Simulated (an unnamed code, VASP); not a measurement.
# B2O3: VASP beside the unnamed code

Aim: how closely do two programs agree when they are given the same cell, functional and k mesh? The cell is taken from a series of runs on this material, whose earlier steps may have relaxed, scaled, displaced or heated it; both programs get it as it stands.

Calculated with the unnamed code; plane waves, with VASP 6.6.1 beside it; HSE06.

**1. Set-up**

The cell holds 80 atoms: 32 B and 48 O. Its edges and angles: a = 9.088 Å, b = 9.088 Å, c = 8.268 Å, α = 90.0°, β = 90.0°, γ = 61.2°. It derives from B2O3 (B2O3 (Cmc2_1)). Nearest the centre at fractional (0.497, 0.338, 0.534): B6 at 0.01 Å, O64 at 1.37 Å, O41 at 1.50 Å, O60 at 1.51 Å, O37 at 1.51 Å, B4 at 2.53 Å, B8 at 2.53 Å, B31 at 2.59 Å. The cell carries charge −1.

As a file:

```cif
data_structure
_symmetry_space_group_name_H-M 'P 1'
_symmetry_Int_Tables_number 1
_cell_length_a 9.0883
_cell_length_b 9.0883
_cell_length_c 8.2679
_cell_angle_alpha 90.000
_cell_angle_beta 90.000
_cell_angle_gamma 61.159
_cell_volume 598.20
loop_
_atom_site_label
_atom_site_type_symbol
_atom_site_fract_x
_atom_site_fract_y
_atom_site_fract_z
_atom_site_occupancy
B1 B 0.00408 0.16155 0.28405 1
B2 B 0.49583 0.33860 0.03401 1
B3 B 0.16149 0.00409 0.03400 1
B4 B 0.33837 0.49605 0.28397 1
B5 B 0.00409 0.16154 0.78397 1
B6 B 0.49591 0.33854 0.53400 1
B7 B 0.16159 0.00403 0.53402 1
B8 B 0.33841 0.49616 0.78402 1
B9 B 0.00393 0.66165 0.28394 1
B10 B 0.49597 0.83846 0.03397 1
B11 B 0.16139 0.50420 0.03397 1
B12 B 0.33853 0.99595 0.28400 1
B13 B 0.00390 0.66165 0.78395 1
B14 B 0.49605 0.83848 0.53396 1
B15 B 0.16146 0.50421 0.53401 1
B16 B 0.33857 0.99591 0.78395 1
B17 B 0.50396 0.16157 0.28402 1
B18 B 0.99600 0.33851 0.03400 1
B19 B 0.66141 0.00412 0.03400 1
B20 B 0.83843 0.49604 0.28393 1
B21 B 0.50396 0.16163 0.78402 1
B22 B 0.99599 0.33858 0.53398 1
B23 B 0.66149 0.00412 0.53401 1
B24 B 0.83854 0.49592 0.78398 1
B25 B 0.50399 0.66154 0.28396 1
B26 B 0.99583 0.83861 0.03397 1
B27 B 0.66150 0.50403 0.03400 1
B28 B 0.83840 0.99613 0.28399 1
B29 B 0.50409 0.66152 0.78391 1
B30 B 0.99595 0.83857 0.53390 1
B31 B 0.66149 0.50404 0.53391 1
B32 B 0.83843 0.99608 0.78392 1
O33 O 0.38044 0.11954 0.25209 1
O34 O 0.11953 0.38055 0.00211 1
O35 O 0.45854 0.32970 0.20840 1
O36 O 0.04136 0.17045 0.45842 1
O37 O 0.32959 0.45869 0.45838 1
O38 O 0.17040 0.04137 0.20842 1
O39 O 0.38046 0.11955 0.75212 1
O40 O 0.11949 0.38063 0.50213 1
O41 O 0.45863 0.32976 0.70843 1
O42 O 0.04143 0.17043 0.95834 1
O43 O 0.32949 0.45898 0.95846 1
O44 O 0.17048 0.04126 0.70835 1
O45 O 0.38033 0.61965 0.25215 1
O46 O 0.11937 0.88063 0.00216 1
O47 O 0.45864 0.82959 0.20838 1
O48 O 0.04132 0.67049 0.45832 1
O49 O 0.32970 0.95876 0.45841 1
O50 O 0.17026 0.54144 0.20836 1
O51 O 0.38040 0.61970 0.75207 1
O52 O 0.11964 0.88045 0.50212 1
O53 O 0.45885 0.82956 0.70835 1
O54 O 0.04117 0.67055 0.95835 1
O55 O 0.32962 0.95862 0.95834 1
O56 O 0.17031 0.54153 0.70839 1
O57 O 0.88038 0.11974 0.25231 1
O58 O 0.61953 0.38043 0.00225 1
O59 O 0.95873 0.32967 0.20834 1
O60 O 0.54126 0.17042 0.45839 1
O61 O 0.82958 0.45868 0.45832 1
O62 O 0.67037 0.04150 0.20832 1
O63 O 0.88048 0.11963 0.75216 1
O64 O 0.61950 0.38047 0.50203 1
O65 O 0.95875 0.32964 0.70837 1
O66 O 0.54112 0.17047 0.95843 1
O67 O 0.82961 0.45868 0.95836 1
O68 O 0.67035 0.04152 0.70835 1
O69 O 0.88031 0.61971 0.25216 1
O70 O 0.61958 0.88041 0.00226 1
O71 O 0.95860 0.82975 0.20838 1
O72 O 0.54132 0.67045 0.45832 1
O73 O 0.82960 0.95879 0.45835 1
O74 O 0.67037 0.54132 0.20837 1
O75 O 0.88035 0.61963 0.75218 1
O76 O 0.61968 0.88042 0.50224 1
O77 O 0.95852 0.82970 0.70826 1
O78 O 0.54135 0.67036 0.95834 1
O79 O 0.82950 0.95879 0.95831 1
O80 O 0.67041 0.54120 0.70834 1
```

**2. The unnamed code: single point, HSE06**

The unnamed code runs on its PAW soft_1 files.

A single point takes one fixed geometry, so differences don't come from the geometry; what else differs is listed under the comparison.

The input, input.yaml:

```yaml
crystal:
  checkpoint: "../qm1_M1_trap.hrelax.run"
  host: checkpoint
total_charge: -1
basis:
  ecutwfc: 420
  xc_grid: 2
hamiltonian:
  xc: hse06
  pseudopotentials: { kind: paw, paw: { folder: soft_1 } }
kpoints:
  mp_grid: { grid: [1, 1, 1] }
magnetization:
  spin_polarized: true
  initial_magnetization: 1
  spin_locking: { lock_magnetization: hard }
scf:
  occupations: { method: fixed }
  max_iter: 60
output:
  forces: true
  charged_corrections:
    epsilon: [3.12, 2.97, 3.02]
    static_epsilon: [6.34, 6.26, 6.28]
    defect_position: [0.496865, 0.338031, 0.533844]
  eigenvalues: true
  eigenstates: { localisation: true }
  populations: true
  efg: {}
  write_density: true
  write_potential: true
  volumetric_format: npy
checkpoint:
  read: "../qm1_M1_trap.hrelax.run"
  write: "../qm1_M1_trap.hyb.run"
  compress: false
  write_wavefunctions: true
  write_every: 100000
```

Command:

```console
dft run input.yaml --threads 8 --pin off --max-ram 17899MiB --backend cpu --events-out ev --progress --plain --runs-dir out
```

Numbers of over 12 decimals in the logs are rounded to 6 here.

Log:

```text
crystal.checkpoint: the structure is that of <dir>, a `relax` run, at its step 5: its result, under hse06 at a charge of -1 e; 80 atoms read, 1 with a starting moment; crystal.structure_sha256 for this input is
exact exchange: scf.exx.singularity resolves to wigner_seitz, which cuts the screened interaction at the faces of the exchange supercell's Wigner-Seitz cell, so that each pair interacts once, at the shortest of its separations (the periodic images that this leaves out come, for a point-like exchange hole, to about 0.031 eV on a filled level). The cut falls within the interaction's reach, and what an exchange supercel [...]
Engine: dft, aarch64-unknown-linux-gnu
Pseudopotentials: kind: paw
Pseudopotential: B, paw, valence charge 3, recommended cutoff 420 eV (normal), soft_1/B.paw
Pseudopotential: O, paw, valence charge 6, recommended cutoff 420 eV (normal), soft_1/O.paw
Functional definition: HSE06
  parameter a = 0.25
  parameter omega = 0.11/bohr
  exchange = pbe_x - a*pbe_x_sr(omega) + a*exact_x_sr(omega)
  correlation = pbe_c
davidson cushion auto → on  (no smearing: the cushion is to keep the highest requested band from converging to the state above it; pin scf.eigensolver.cushion to override)
Crystal: 80 atoms, lattice volume = 598.197 Å³
Basis set: ecut = 420 eV, 11727 PW (Γ), exchange–correlation on 128×128×120 points (8 copies of the dense FFT grid, shifted against one another)
Bands: 273, of which v1, the nominal top of the filled ones, is band 193 counted from 1 (192 counted from 0)
Symmetry: 1 space group operations
Space group: P1 (ITA 1), of the structure as read, at distance tolerance 8.4e-5 Å
Magnetic group: BNS 1.1 (UNI 1), of the structure as read, at distance tolerance 8.4e-5 Å
k-points: 1
Non-local potential: B, projectors of the file, l = 0: 2, l = 1: 2, l = 2: 1
Non-local potential: O, projectors of the file, l = 0: 2, l = 1: 2, l = 2: 1
PAW form: soft (Blöchl's): semilocal exchange-correlation on the pseudo side does not see the compensation charge
PAW frozen core: B, regenerated for the run's functional, and the local potential with it (the file was generated under x = pbe(κ = 0.804, μ = 0.219515), c = pbe(β = 0.066725))
PAW frozen core: O, regenerated for the run's functional, and the local potential with it (the file was generated under x = pbe(κ = 0.804, μ = 0.219515), c = pbe(β = 0.066725))
PAW one-centre angular grid: B, 110 points (default); XC on 64 Gauss nodes
PAW one-centre angular grid: O, 110 points (default); XC on 96 Gauss nodes
Initial density: read from a saved state, or passed on in memory by an earlier SCF of this step, an earlier step, the calling program or the single point that the run made first
Stability of the state it starts from, as read at its close in the collinear treatment: not read, because the functional holds exact exchange (a hybrid, or Hartree-Fock), whose exchange loop this test does not read (fock_operator); its run was given moments
Starting moments: Σ|m| = 1 μB on 1 of 80 sites; this step starts from the density that it was given
Initial wavefunctions: those read from a saved state, or passed on in memory by an earlier step or the calling program
Functional: x = pbe(κ = 0.804, μ = 0.219515) + 0.25 (exact − pbe) at short range (hse, ω = 0.207870 Å⁻¹), c = pbe(β = 0.066725); HSE06 as pw.x's `hse` composes it (authors' and Libxc's form: `xc: wpbeh`)
Exchange kernel: α = 0.2500, screened, ω = 0.2079 Å⁻¹, Wigner–Seitz truncation, v(0) = 816.8328 eV·Å³, q-mesh 1×1×1, nearest image of the exchange supercell L = 8.27 Å, pair-density grid 45×45×40, without the augmentation charges, whose exchange is taken in its separable form (sized by the pseudopotential files, 54×54×60 at the most), smooth part of the exchange summed in real space on grids 48×54×50 (short range) and 36×42×40 (long range)
Frozen-core exchange: fock
iter 1 solved again at ethr=1.00e-12 eV; its pass at ethr=1.00e-1 eV (dr2=3.60e-9 eV) is discarded
[...]
electrostatic potential = -620.402128 V   contact ρ = 2153.307009 e/Å³   contact ρ_s (e/Å³): all electrons +0.666040, valence +0.651653
--- Charged-cell corrections in eV (Makov–Payne, q = -1.000 e, ε = [3.120, 2.970, 3.020] of the electrons, [6.340, 6.260, 6.280] with the ions) ---
  F (periodic)     = -32279.915887  (uncorrected; the corrections below are reported, never added to it)
  E_corr1          = +0.804851  (monopole, q²α_M/2ε̄L, of the cell on which ε is isotropic)
  F Makov-Payne    = n/a  (the rows are of the electrons' constant alone; dft place-levels tells what screens the charge)
  no potential alignment in this run, which stands beside a crystal: run the host's input off dft write-host-input, and read the two finished runs by dft place-levels (neither reads a slab, a wire or a sheet, whose cell leaves a vacuum)
--- Band table (eV) ---
  k-point 0 ↑: bands = [... 189 lower, 4.2237, 4.3820, 4.3823, 14.6325, 15.5366, 15.5375, 15.8338, 15.8364, ... 76 higher]
  k-point 0 ↓: bands = [... 189 lower, 4.2369, 4.3974, 4.3977, 15.0336, 15.5715, 15.5724, 15.8575, 15.8689, ... 76 higher]
--- Löwdin populations: 80 sites ---
  site symbol       q [e]    m [muB]
     0      B      2.3634     0.0160
     1      B      2.3634     0.0160
     2      B      2.3634     0.0161
     3      B      2.3634     0.0160
     4      O      6.4421     0.0038
     5      O      6.4422     0.0039
     6      O      6.3484     0.0062
     7      O      6.3485     0.0062
     8      O      6.3484     0.0062
     9      O      6.3484     0.0063
    10      B      2.3634     0.0161
    11      B      2.3634     0.0161
    12      B      2.3634     0.0160
    13      B      2.3634     0.0161
    14      O      6.4422     0.0039
    15      O      6.4422     0.0038
    16      O      6.3485     0.0063
    17      O      6.3483     0.0062
    18      O      6.3484     0.0063
    19      O      6.3483     0.0062
    20      B      2.3634     0.0160
    21      B      2.3634     0.0160
    22      B      2.3635     0.0161
    23      B      2.3634     0.0160
[...]
72      B      2.3634     0.0160
    73      B      2.3634     0.0160
    74      O      6.4421     0.0038
    75      O      6.4422     0.0038
    76      O      6.3484     0.0063
    77      O      6.3484     0.0062
    78      O      6.3485     0.0063
    79      O      6.3485     0.0062
  spilling = 0.008174 (of n_electrons = 385.000000)
```

Elapsed: 52 s, on 8 threads of Arm Neoverse V2, shared host; peak memory 1.9 GiB.

**3. VASP: single point, HSE06**

The same cell, functional and mesh now go to VASP, with its own data sets.

Lines of VASP's logs that name or quote its potential files are left out.

The run reads the wave functions of an earlier VASP run, which isn't shown here.

The input, INCAR:

```
SYSTEM = B2O3
PREC = Accurate
ENCUT = 520
EDIFF = 1E-06
NELM = 100
ISMEAR = 0
SIGMA = 0.01
LREAL = Auto
ALGO = Normal
LHFCALC = .TRUE.
AEXX = 0.25
GGA = PE
HFSCREEN = 0.208
LASPH = .TRUE.
NELECT = 385
NBANDS = 248
ISPIN = 2
MAGMOM = 0 0 0 0 0 0 0 0 0 0 0 0 0 0 0 0 0 0 0 0 0 0 0 0 0 0 0 0 0 0 0 0 0 0 0.01 0.01 0.01 0.01 0 0 0.01 0.01 0.01 0.01 0 0 0.01 0.01 0.01 0.01 0 0 0.01 0.01 0.01 0.01 0 0 0.01 0.01 0.01 0.01 0 0 0.01 0.01 0.01 0.01 0 0 0.01 0.01 0.01 0.01 0 0 0.01 0.01 0.01 0.01
PRECFOCK = Fast
LORBIT = 11
LWAVE = .FALSE.
LCHARG = .FALSE.
ISIF = 2
NUPDOWN = 1
```

The input, POSCAR:

```
B2O3
1.0
    7.8243668607     -4.6235144110      0.0000000000
    7.8243668607      4.6235144110      0.0000000000
    0.0000000000      0.0000000000      8.2678537548
B O
32 48
Direct
    0.0040802795      0.1615484935      0.2840502977
    0.4958328399      0.3386010625      0.0340085184
    0.1614873135      0.0040886904      0.0340018831
    0.3383739790      0.4960532941      0.2839741318
    0.0040922785      0.1615390167      0.7839735081
    0.4959093626      0.3385364275      0.5339996606
    0.1615945201      0.0040348460      0.5340164013
    0.3384141439      0.4961620328      0.7840204615
    0.0039297627      0.6616509652      0.2839377171
    0.4959672726      0.8384571517      0.0339674705
    0.1613936383      0.5041961215      0.0339732530
    0.3385296395      0.9959504602      0.2840002559
    0.0038968124      0.6616483836      0.7839482800
    0.4960483738      0.8384846827      0.5339571248
    0.1614604048      0.5042127414      0.5340124489
    0.3385709851      0.9959134702      0.7839533657
    0.5039597623      0.1615655006      0.2840215050
    0.9960004827      0.3385085583      0.0340027306
    0.6614094200      0.0041155616      0.0339960030
    0.8384282132      0.4960383963      0.2839338356
    0.5039553415      0.1616267360      0.7840214943
    0.9959874229      0.3385823902      0.5339785569
    0.6614919412      0.0041197806      0.5340140804
    0.8385420835      0.4959210176      0.7839760291
    0.5039926521      0.6615399754      0.2839590681
    0.9958265501      0.8386105129      0.0339712845
    0.6614966958      0.5040296563      0.0339987342
    0.8383965729      0.9961271041      0.2839866177
    0.5040884838      0.6615171296      0.7839072304
    0.9959543918      0.8385699500      0.5339015387
    0.6614865783      0.5040444415      0.5339063344
    0.8384307346      0.9960764773      0.7839152518
    0.3804443962      0.1195445564      0.2520907934
    0.1195330975      0.3805511424      0.0021149009
    0.4585404796      0.3297015020      0.2083973842
    0.0413644022      0.1704549123      0.4584223221
    0.3295930671      0.4586865920      0.4583831000
    0.1704030717      0.0413731954      0.2084155321
    0.3804608643      0.1195483398      0.7521165533
    0.1194909772      0.3806296873      0.5021272752
    0.4586284955      0.3297550351      0.7084256656
    0.0414340192      0.1704331829      0.9583398609
    0.3294945070      0.4589808521      0.9584566061
    0.1704809252      0.0412640839      0.7083519820
    0.3803281782      0.6196537801      0.2521517732
    0.1193719360      0.8806311528      0.0021647944
    0.4586433419      0.8295922445      0.2083796989
    0.0413217678      0.6704917006      0.4583187651
    0.3296987514      0.9587645542      0.4584081919
    0.1702569250      0.5414357695      0.2083627732
    0.3804039217      0.6196951806      0.7520707700
    0.1196419063      0.8804464181      0.5021184097
    0.4588490631      0.8295554537      0.7083537401
    0.0411676844      0.6705466627      0.9583523832
    0.3296193763      0.9586178897      0.9583404971
    0.1703116322      0.5415286429      0.7083935201
    0.8803785958      0.1197384184      0.2523080586
    0.6195266825      0.3804306679      0.0022493244
    0.9587337415      0.3296662274      0.2083433062
    0.5412592724      0.1704193769      0.4583898105
    0.8295776147      0.4586821392      0.4583223019
    0.6703730425      0.0415026031      0.2083194447
    0.8804761085      0.1196312750      0.7521567316
    0.6195000173      0.3804662256      0.5020283109
    0.9587489546      0.3296414272      0.7083723762
    0.5411214864      0.1704667644      0.9584256523
    0.8296054073      0.4586823619      0.9583631366
    0.6703496540      0.0415195851      0.7083451424
    0.8803130085      0.6197079784      0.2521558236
    0.6195839294      0.8804132777      0.0022580578
    0.9586044563      0.8297469083      0.2083832372
    0.5413249363      0.6704509505      0.4583223566
    0.8295976993      0.9587942625      0.4583502332
    0.6703702377      0.5413180627      0.2083727099
    0.8803451051      0.6196295178      0.7521828631
    0.6196801721      0.8804196140      0.5022393765
    0.9585194522      0.8297017850      0.7082620098
    0.5413521775      0.6703606939      0.9583377989
    0.8295018916      0.9587850930      0.9583095656
    0.6704106409      0.5411987356      0.7083376659
```

The input, KPOINTS:

```
Automatic mesh
0
Gamma
1 1 1
0 0 0
```

PAW data sets: B and O (PBE family, release 64).

Command:

```console
export OMP_NUM_THREADS=3
mpirun -np 1 vasp_gam
```

Log:

```text
[banner, memory and clock lines left out]
running    1 mpi-ranks, on    1 nodes
[...]
Offloading initialized ...    1 GPUs detected
[...]
LDA part: xc-table for (Slater+PW92), standard interpolation
 found WAVECAR, reading the header
 POSCAR, INCAR and KPOINTS ok, starting setup
[...]
reading WAVECAR
 the WAVECAR file was read successfully
 initial charge from wavefunction
 entering main loop
       N       E                     dE             d eps       ncg     rms          rms(c)
DAV:   1    -0.761852699369E+03   -0.76185E+03   -0.11012E+01  1120   0.939E+00    0.264E+00
DAV:   2    -0.761917258178E+03   -0.64559E-01   -0.36696E-01  1176   0.134E+00    0.173E+00
DAV:   3    -0.761876982451E+03    0.40276E-01   -0.45207E-02  1176   0.475E-01    0.983E-01
DAV:   4    -0.761869054999E+03    0.79275E-02   -0.15654E-02  1160   0.254E-01    0.581E-01
[...]
DAV:   9    -0.761866116913E+03    0.12429E-04   -0.97845E-06  1168   0.900E-03    0.356E-02
DAV:  10    -0.761866113949E+03    0.29636E-05   -0.23490E-06   784   0.467E-03    0.212E-02
DAV:  11    -0.761866113488E+03    0.46131E-06   -0.10383E-06   704   0.332E-03
   1 F= -.76186611E+03 E0= -.76186611E+03  d E =-.252629E-46  mag=     1.0000
```

From OUTCAR (step 3):

```text
  FREE ENERGIE OF THE ION-ELECTRON SYSTEM (eV)
  ---------------------------------------------------
  free  energy   TOTEN  =      -761.8661134876 eV

  energy  without entropy=     -761.8661134876  energy(sigma->0) =     -761.86611349

 magnetization (x)
# of ion       s       p       d       tot
------------------------------------------
    1        0.001   0.000   0.000   0.002
    2        0.001   0.000   0.000   0.002
    3        0.001   0.000   0.000   0.002
    4        0.001   0.000   0.000   0.002
    5        0.001   0.000   0.000   0.002
    6        0.001   0.000   0.000   0.002
    7        0.001   0.000   0.000   0.002
    8        0.001   0.000   0.000   0.002
    9        0.001   0.000   0.000   0.002
   10        0.001   0.000   0.000   0.002
   11        0.001   0.000   0.000   0.002
   12        0.001   0.000   0.000   0.002
   13        0.001   0.000   0.000   0.002
[...]
--------------------------------------------------
tot          0.298  -0.036   0.000   0.262

[... 1 further part left out ...]
```

The run ends at a pressure of 4.25 GPa, with forces up to 0.049 eV/Å.

**4. Comparison**

Known differences besides the potentials themselves: exact exchange at q = 0 is treated differently, which shows on coarse meshes; VASP keeps PBE cores, the unnamed code makes them for the functional; fixed occupations in the unnamed code, narrow Gaussian smearing in VASP; the cutoff is 420 eV in the unnamed code and 520 eV in VASP (PREC = Accurate, projectors in real space); VASP takes a coarser grid for exact exchange (PRECFOCK = Fast). Total energies have different zeros and are not compared.

The two programs side by side:

| quantity | unnamed code | VASP | difference |
| --- | --- | --- | --- |
| total moment, fixed by the input (μB) | 1.00 | 1.00 | 0.00 |

The largest component of a force difference here is 29 meV/Å. The cell carries a charge of -1 e against a uniform background, so its pressure also hangs on how the neutralising background is counted, and in a defect's cell a gap may be the spacing between its levels.

**5. What came out**

* r.m.s. force difference (single point, HSE06): 15 meV/Å

In words: The r.m.s. force difference is 15 meV/Å (single point, HSE06), beyond the 12 meV/Å picked in this series as the mark of a large difference. What causes the difference of the single point, HSE06 pair stays open here. How closely two codes agree says nothing of how well the functional describes the real material.

[Lines on the potential files, build, host, timing and source positions are cut from VASP's logs without a mark.]

[Logs are printed without paths, hosts, clocks, repeated set-up lines and the standing remarks that a program may print on its own settings, such as how far it seeks lower states.]

[Hosts, paths, dates, database ids (printed as entryN), source tags and the programs' standing remarks are cut or masked in the printed files.]

[VASP runs that did not converge can be left out without a line of their own.]
